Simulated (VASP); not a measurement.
# What goes wrong when the gap of MoSe2 is computed with a bad input, part 2 of 2

Some runs for the gap of MoSe2 get a fault in the input on purpose. Which of them show, and how? The starting structure is a measured crystal structure from the Crystallography Open Database. The atoms were first relaxed with LDA in that cell, in a run that isn't shown, and the relaxed structure is the one below.

VASP 6.6.1.

Results so far: reference 0.769 eV; a cutoff far too low 0.330 eV; a wide metal-type smearing 0.768 eV.

The database entry behind the starting cell has ideal inner coordinates that were not refined, so it need not match the best structure at ambient conditions.

## Step 5: Bands with a hybrid's name typed into the meta-GGA tag

Level of this step: the functional as typed; plane waves and PAW (Mo_sv, Se) (VASP).

A slip made on purpose: a hybrid's name typed into the meta-GGA tag. Against step 2 the input has METAGGA = HSE06 and no GGA (also changed: NELM).

INCAR reads:

```
SYSTEM = MoSe2
PREC = Accurate
ENCUT = 350
EDIFF = 1E-06
NELM = 60
ISMEAR = 0
SIGMA = 0.03
LREAL = .FALSE.
ALGO = Normal
NBANDS = 42
LASPH = .TRUE.
LORBIT = 11
LWAVE = .FALSE.
LCHARG = .FALSE.
KPAR = 8
METAGGA = HSE06
```

POSCAR reads:

```
MoSe2
1.0
    3.2880000000      0.0000000000      0.0000000000
   -1.6440000000      2.8474915276      0.0000000000
    0.0000000000      0.0000000000     12.9000000000
Mo Se
2 4
Direct
    0.6666666667      0.3333333333      0.7500000000
    0.3333333333      0.6666666667      0.2500000000
    0.6666666667      0.3333333333      0.3778426354
    0.3333333333      0.6666666667      0.8778426354
    0.6666666667      0.3333333333      0.1221573646
    0.3333333333      0.6666666667      0.6221573646
```

KPOINTS reads:

```
Automatic mesh
0
Gamma
8 8 2
0 0 0
```

KPOINTS_OPT reads:

```
Line mode
8
Line-mode
Reciprocal
  0.00000000   0.00000000   0.00000000 GAMMA
  0.50000000   0.00000000   0.00000000 M

  0.50000000   0.00000000   0.00000000 M
  0.33333333   0.33333333   0.00000000 K

  0.33333333   0.33333333   0.00000000 K
  0.00000000   0.00000000   0.00000000 GAMMA

  0.00000000   0.00000000   0.00000000 GAMMA
  0.00000000   0.00000000   0.50000000 A

  0.00000000   0.00000000   0.50000000 A
  0.50000000   0.00000000   0.50000000 L

  0.50000000   0.00000000   0.50000000 L
  0.33333333   0.33333333   0.50000000 H

  0.33333333   0.33333333   0.50000000 H
  0.00000000   0.00000000   0.50000000 A

  0.50000000   0.00000000   0.50000000 L
  0.50000000   0.00000000   0.00000000 M

  0.33333333   0.33333333   0.00000000 K
  0.33333333   0.33333333   0.50000000 H
```

PAW data sets: Mo_sv and Se (LDA family, release 64).

Run with:

```sh
$ mpirun -np 8 vasp_std
```

The log of the run:

```text
[banner, memory and clock lines left out]
running    8 mpi-ranks, on    1 nodes
[...]
|                                                                             |
|           W    W    AA    RRRRR   N    N  II  N    N   GGGG   !!!           |
|           W    W   A  A   R    R  NN   N  II  NN   N  G    G  !!!           |
|           W    W  A    A  R    R  N N  N  II  N N  N  G       !!!           |
|           W WW W  AAAAAA  RRRRR   N  N N  II  N  N N  G  GGG   !            |
|           WW  WW  A    A  R   R   N   NN  II  N   NN  G    G                |
|           W    W  A    A  R    R  N    N  II  N    N   GGGG   !!!           |
|                                                                             |
|     For optimal performance we recommend to set                             |
|       NCORE = 2 up to number-of-cores-per-socket                            |
|     NCORE specifies how many cores store one orbital (NPAR=cpu/NCORE).      |
|     This setting can greatly improve the performance of VASP for DFT.       |
[...]
|     calculations (for HF NCORE is supported but not extensively tested      |
|     yet).                                                                   |
|                                                                             |

|                                                                             |
|     EEEEEEE  RRRRRR   RRRRRR   OOOOOOO  RRRRRR      ###     ###     ###     |
|     E        R     R  R     R  O     O  R     R     ###     ###     ###     |
|     E        R     R  R     R  O     O  R     R     ###     ###     ###     |
|     EEEEE    RRRRRR   RRRRRR   O     O  RRRRRR       #       #       #      |
|     E        R   R    R   R    O     O  R   R                               |
|     E        R    R   R    R   O     O  R    R      ###     ###     ###     |
|     EEEEEEE  R     R  R     R  OOOOOOO  R     R     ###     ###     ###     |
|                                                                             |
|     Error: One of the selected functionals does not exist.                  |
|                                                                             |
|       ---->  I REFUSE TO CONTINUE WITH THIS SICK JOB ... BYE!!! <----       |
|                                                                             |

1
1
1
1
1
1
1
1
```

Elapsed: 6 s, on 8 MPI ranks of AMD EPYC 7R43, shared host.

VASP stopped with this message: “Error: One of the selected functionals does not exist”.

## Step 6: Bands with a fixed density without a density file

A slip made on purpose: a fixed density without a density file. Against step 2 the input has ICHARG = 11 (also changed: NELM).

INCAR, as its differences from that of step 5:

```diff
@@ -9,2 +9,3 @@
 ALGO = Normal
+GGA = CA
 NBANDS = 42
@@ -15,2 +16,2 @@
 KPAR = 8
-METAGGA = HSE06
+ICHARG = 11
```

POSCAR is that of step 5.

KPOINTS is that of step 5.

KPOINTS_OPT is that of step 5.

Run with:

```sh
$ mpirun -np 8 vasp_std
```

The log of the run:

```text
 LDA part: xc-table for (Slater(with rela. corr.)+CA(PZ))
 , standard interpolation
 POSCAR, INCAR and KPOINTS ok, starting setup
 FFT: planning ... GRIDC
 FFT: planning ... GRID_SOFT
 FFT: planning ... GRID
 WAVECAR not read
 WARNING: CHGCAR is incomplete
 -----------------------------------------------------------------------------
|                                                                             |
|     EEEEEEE  RRRRRR   RRRRRR   OOOOOOO  RRRRRR      ###     ###     ###     |
|     E        R     R  R     R  O     O  R     R     ###     ###     ###     |
|     E        R     R  R     R  O     O  R     R     ###     ###     ###     |
|     EEEEE    RRRRRR   RRRRRR   O     O  RRRRRR       #       #       #      |
|     E        R   R    R   R    O     O  R   R                               |
|     E        R    R   R    R   O     O  R    R      ###     ###     ###     |
[...]
|                                                                             |
 -----------------------------------------------------------------------------

1
1
1
1
1
1
1
1

[... 2 parts as in an earlier step ...]
```

Elapsed: 7.4 s, on 8 MPI ranks.

VASP stopped with this message: “ERROR: charge density could not be read from file CHGCAR for ICHARG>10”.

## Step 7: All runs side by side

| run | ended | gap (eV) | change (eV) | core minutes |
| --- | --- | --- | --- | --- |
| reference | converged | 0.769 | - | 3.47 |
| a cutoff far too low | converged | 0.33 | -0.438 | 1.52 |
| a wide metal-type smearing | converged | 0.768 | -0.001 | 5.07 |
| a hybrid's name typed into the meta-GGA tag | stopped by VASP | - | - | 0.8 |
| a fixed density without a density file | stopped by VASP | - | - | 0.987 |

Core minutes are wall time times ranks of the run shown, on a shared host.

## Step 8: Results

| Property | Result |
| --- | --- |
| reference gap | 0.769 eV |
| gap with a cutoff far too low | 0.330 eV |
| gap with a wide metal-type smearing | 0.768 eV |
| run with a hybrid's name typed into the meta-GGA tag | stopped by VASP |
| run with a fixed density without a density file | stopped by VASP |

**Reading.** VASP stopped by itself in the runs with a hybrid's name typed into the meta-GGA tag and a fixed density without a density file. Finished, but with signs in the output that stand out against the reference: a cutoff far too low, with the gap changed by -0.44 eV (signs: a stress of up to 488.3 GPa and forces of up to 0.77 eV/Å); a wide metal-type smearing, with the gap changed by less than 0.01 eV (signs: a large entropy term in the energy and forces of up to 0.04 eV/Å). Further runs on this material are not shown.

[Lines on the potential files, build, host, timing and source positions are cut from VASP's logs without a mark.]

[Logs are printed without paths, hosts, clocks, repeated set-up lines and the standing remarks that a program may print on its own settings, such as how far it seeks lower states.]

[Hosts, paths, dates, database ids (printed as entryN), source tags and the programs' standing remarks are cut or masked in the printed files.]
